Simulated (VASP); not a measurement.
# MnSe (Fm-3m) in VASP: notebook, part 2 of 2

VASP 6.6.1. Earlier steps stand in the parts before.

## 3. Single point, PBEsol, collinear spin, ferromagnetic start

This run uses another cell than the first one, of 19.59 Å³/atom.

Contents of INCAR:

```
PREC     = Accurate       # precision mode
ENCUT    = 500            # plane-wave cutoff, eV
EDIFF    = 1E-6           # SCF threshold, eV
ISMEAR   = -1             # smearing method
SIGMA    = 0.15           # smearing width, eV
LREAL    = F              # projectors in reciprocal space
LASPH    = T              # aspherical terms in the spheres
NELM     = 200            # most SCF steps
ALGO     = Normal         # electronic algorithm
ISIF     = 2              # what is computed and relaxed
LWAVE    = F              # write WAVECAR
LCHARG   = F              # write CHGCAR
ISPIN    = 2              # spin polarisation
MAGMOM   = 4 0            # initial moments
LORBIT   = 11             # projections on sites
LMAXMIX  = 4              # l up to which the mixer works
GGA      = PS             # functional
NBANDS   = 20             # bands
GGA_COMPAT= F
```

Contents of KPOINTS:

```
regular mesh
0
Gamma
  9 9 9
```

Contents of POSCAR:

```
MnSe
1.0
    0.0000000000      2.6956040670      2.6956040670
    2.6956040670      0.0000000000      2.6956040670
    2.6956040670      2.6956040670      0.0000000000
Mn Se
1 1
Direct
    0.0000000000      0.0000000000      0.0000000000
    0.5000000000      0.5000000000      0.5000000000
```

Potentials or basis: VASP PAW PBE potentials, release 64 (Mn_pv, Se).

Command:

```bash
$ cat potpaw_PBE.64/Mn_pv/POTCAR potpaw_PBE.64/Se/POTCAR > POTCAR
$ mpirun -np 1 vasp_std > vasp.out
```

OUTCAR:

```text
PREC = Accurate
   ENCUT = 500
   EDIFF = 1E-6
   ISMEAR = -1
   LREAL = F
   LASPH = T
   NELM = 200
   ISIF = 2
   ISPIN = 2
   LORBIT = 11
   GGA = PS

 ion  position               nearest neighbor table
   1  0.000  0.000  0.000-   2 2.70   2 2.70   2 2.70   2 2.70   2 2.70   2 2.70
   2  0.500  0.500  0.500-   1 2.70   1 2.70   1 2.70   1 2.70   1 2.70   1 2.70

  LATTYP: Found a face centered cubic cell.
 ALAT       =     5.3912081340

  Lattice vectors:

 A1 = (   0.0000000000,   2.6956040670,   2.6956040670)
 A2 = (   2.6956040670,   0.0000000000,   2.6956040670)
 A3 = (   2.6956040670,   2.6956040670,   0.0000000000)

Analysis of symmetry for initial positions (statically):
=====================================================================
 Subroutine PRICEL returns:
 Original cell was already a primitive cell.

 Routine SETGRP: Setting up the symmetry group for a
 face centered cubic supercell.

 Subroutine GETGRP returns: Found 48 space group operations
 (whereof 48 operations were pure point group operations)
 out of a pool of 48 trial point group operations.

The static configuration has the point symmetry O_h .

Analysis of symmetry for dynamics (positions and initial velocities):
=====================================================================
 Subroutine PRICEL returns:
 Original cell was already a primitive cell.

 Routine SETGRP: Setting up the symmetry group for a
 face centered cubic supercell.

 Subroutine GETGRP returns: Found 48 space group operations
 (whereof 48 operations were pure point group operations)
 out of a pool of 48 trial point group operations.

The dynamic configuration has the point symmetry O_h .

Analysis of structural, dynamic, and magnetic symmetry:
=====================================================================
 Subroutine PRICEL returns:
 Original cell was already a primitive cell.

 Routine SETGRP: Setting up the symmetry group for a
 face centered cubic supercell.

 Subroutine GETGRP returns: Found 48 space group operations
 (whereof 48 operations were pure point group operations)
 out of a pool of 48 trial point group operations.

The overall configuration has the point symmetry O_h .

 Subroutine INISYM returns: Found 48 space group operations
 (whereof 48 operations are pure point group operations),
 and found     1 'primitive' translations

----------------------------------------------------------------------------------------

                                     Primitive cell

  volume of cell :      39.1740

  direct lattice vectors                    reciprocal lattice vectors
     0.000000000  2.695604067  2.695604067    -0.185487181  0.185487181  0.185487181
     2.695604067  0.000000000  2.695604067     0.185487181 -0.185487181  0.185487181
     2.695604067  2.695604067  0.000000000     0.185487181  0.185487181 -0.185487181

  length of vectors
     3.812159830  3.812159830  3.812159830     0.321273222  0.321273222  0.321273222

  position of ions in fractional coordinates (direct lattice)
     0.000000000  0.000000000  0.000000000
     0.500000000  0.500000000  0.500000000

  ion indices of the primitive-cell ions
   primitive index   ion index
                 1           1
                 2           2

[... 65 lines left out ...]
   ISPIN  =      2    spin polarized calculation?
   LNONCOLLINEAR =      F non collinear calculations
   LSORBIT =      F    spin-orbit coupling
   LASPH  =      T    aspherical Exc in radial PAW
   ENCUT  =  500.0 eV  36.75 Ry    6.06 a.u.   6.95  6.95  6.95*2*pi/ulx,y,z
   NELM   =    200;   NELMIN=  2; NELMDL= -5     # of ELM steps
   EDIFF  = 0.1E-05   stopping-criterion for ELM
   LREAL  =      F    real-space projection
   EDIFFG = 0.1E-04   stopping-criterion for IOM
   NSW    =      0    number of steps for IOM
   IBRION =     -1    ionic relax: 0-MD 1-quasi-New 2-CG
   NFREE  =      0    steps in history (QN), initial steepest desc. (CG)
   ISIF   =      2    stress and relaxation
   ISYM   =      2    0-nonsym 1-usesym 2-fastsym
   POTIM  = 0.5000    time-step for ionic-motion
   TEBEG  =    0.0;   TEEND  =   0.0 temperature during run
   PSTRESS=    0.0 pullay stress
   NELECT =      19.0000    total number of electrons
   NUPDOWN=      -1.0000    fix difference up-down
   EMIN   =  10.00;   EMAX   =-10.00  energy-range for DOS
   EFERMI =   0.00;   METHOD = LEGACY
   ISMEAR =    -1;   SIGMA  =   0.15  broadening in eV -4-tet -1-fermi 0-gaus
   EFERMI_NEDOS =   21; number of points for ismear=-14 and -15
   IALGO  =     38    algorithm
   IMIX   =      4    mixing-type and parameters
     AMIX     =   0.40;   BMIX     =  1.00
     AMIX_MAG =   1.60;   BMIX_MAG =  1.00
  volume/ion in A,a.u.               =      19.59       132.18
  Fermi-wavevector in a.u.,A,eV,Ry     =   1.286254  2.430667 22.510135  1.654448
  Thomas-Fermi vector in A             =   2.418339
   LORBIT       =     11    0 simple, 1 ext, 2 COOP (PROOUT), +10 PAW based schemes
   GGA     = PS    functional components
   LHFCALC =     F    Hartree Fock is set to
   AEXX    =    0.0000 exact exchange contribution
   IVDW    =     0    specifies the selected vdW correction
   LEPSILON=     F    determine dielectric tensor
   LRPA    =     F    only Hartree local field effects (RPA)
 spin polarized calculation
  energy-cutoff  :      500.00
  volume of cell :       39.17
 maximum number of plane-waves:      1018
   NGX = 13   NGY = 13   NGZ = 13

 number of electron      19.0000013 magnetization       4.5694244

 Free energy of the ion-electron system (eV)
  ---------------------------------------------------
  ext. energy  EPLUGINS =         0.00000000
  ---------------------------------------------------
  free energy    TOTEN  =       -14.04679125 eV

  energy without entropy =      -13.96691033  energy(sigma->0) =      -14.00685079

 E-fermi :   5.7993     XC(G=0): -10.6499

 val. band max:        5.7777641683   @ k =   0.4444   0.3333   0.1111
 cond. band min:       5.8429447422   @ k =  -0.4444   0.3333   0.0000
 fundamental gap:      0.0651805739
 Fermi energy:         5.7992842849

 spin component 1

 k-point     1 :       0.0000    0.0000    0.0000
  band No.  band energies     occupation
      1     -44.7123      1.00000
      2     -44.7123      1.00000
      3     -44.7123      1.00000
      4      -8.8954      1.00000
      5       2.4461      1.00000
      6       2.4461      1.00000
[... 541 lines left out ...]
     19      21.2498      0.00000
     20      21.2498      0.00000

 [... further k-points ...]

 spin component 2

 k-point     1 :       0.0000    0.0000    0.0000
  band No.  band energies     occupation
      1     -40.3671      1.00000
      2     -40.3671      1.00000
      3     -40.3671      1.00000
      4      -8.6590      1.00000
      5       4.5304      0.99979
      6       4.5304      0.99979
[... 541 lines left out ...]
     19      21.5150      0.00000
     20      21.5150      0.00000

 [... further k-points ...]

------------------------ aborting loop because EDIFF is reached ----------------------------------------

  FORCE on cell =-STRESS in cart. coord.  units (eV):
  Direction    XX          YY          ZZ          XY          YZ          ZX
  --------------------------------------------------------------------------------------
  -------------------------------------------------------------------------------------
  Total       -1.0582652     -1.0582652     -1.0582652      0.0000000     -0.0000000      0.0000000
  in kB      -43.2819480    -43.2819480    -43.2819480      0.0000000     -0.0000000      0.0000000
  external PRESSURE =     -43.2819480 kB  Pullay stress =       0.0000000 kB

 VOLUME and BASIS-vectors are now :
 -----------------------------------------------------------------------------
  energy-cutoff  :      500.00
  volume of cell :       39.17
      direct lattice vectors                 reciprocal lattice vectors
     0.000000000  2.695604067  2.695604067    -0.185487181  0.185487181  0.185487181
     2.695604067  0.000000000  2.695604067     0.185487181 -0.185487181  0.185487181
     2.695604067  2.695604067  0.000000000     0.185487181  0.185487181 -0.185487181

 POSITION                                       TOTAL-FORCE (eV/Angst)
 -----------------------------------------------------------------------------------
      0.00000      0.00000      0.00000         0.000000      0.000000      0.000000
      2.69560      2.69560      2.69560        -0.000000     -0.000000     -0.000000
 -----------------------------------------------------------------------------------
    total drift:                               -0.000000      0.000000      0.000000

  FREE ENERGIE OF THE ION-ELECTRON SYSTEM (eV)
  ---------------------------------------------------
  free  energy   TOTEN  =       -14.0467912489 eV

  energy  without entropy=      -13.9669103319  energy(sigma->0) =      -14.00685079

 total charge

# of ion       s       p       d       tot
------------------------------------------
    1        0.227   6.164   4.950  11.340
    2        1.449   2.377   0.037   3.863
--------------------------------------------------
tot          1.676   8.541   4.986  15.203

 magnetization (x)

# of ion       s       p       d       tot
------------------------------------------
    1        0.055   0.042   4.053   4.150
    2        0.023   0.040   0.016   0.079
--------------------------------------------------
tot          0.078   0.082   4.069   4.229
```

Wall time 35 s (1 thread of Intel Xeon 8481C, shared host); peak memory 0.2 GiB.

Results:

```
Free energy                                           : -14.0468 eV
Pressure                                              : -4.3 GPa
Net moment                                            : 4.57 μB per cell
Site moments                                          : Mn +4.15; Se +0.08 μB
Valence electrons inside the program's atomic spheres : Mn 11.34; Se 3.86
```

Levels at points of the mesh, in eV from the Fermi level:
Spin up:
```
           k point  band 10  band 11  band 12  band 13  band 14  band 15
(0.00, 0.00, 0.00)    -1.46    -1.46    -1.46     1.19     8.35     8.35
```
Spin down:
```
           k point  band 3  band 4  band 5  band 6  band 7  band 8  band 9  band 10  band 11  band 12
(0.00, 0.00, 0.00)  -46.17  -14.46   -1.27   -1.27   -1.27    0.20    0.20     0.20     0.28     0.28
```

Caveat: the cell stands under tension; the PAW data sets were made with another functional, which shifts forces and pressure a little; a cell with one magnetic atom can't hold antiferromagnetic order, which such compounds often take; semilocal functionals often make such compounds metallic where correlation or magnetic order opens a gap, which also shifts bond lengths.
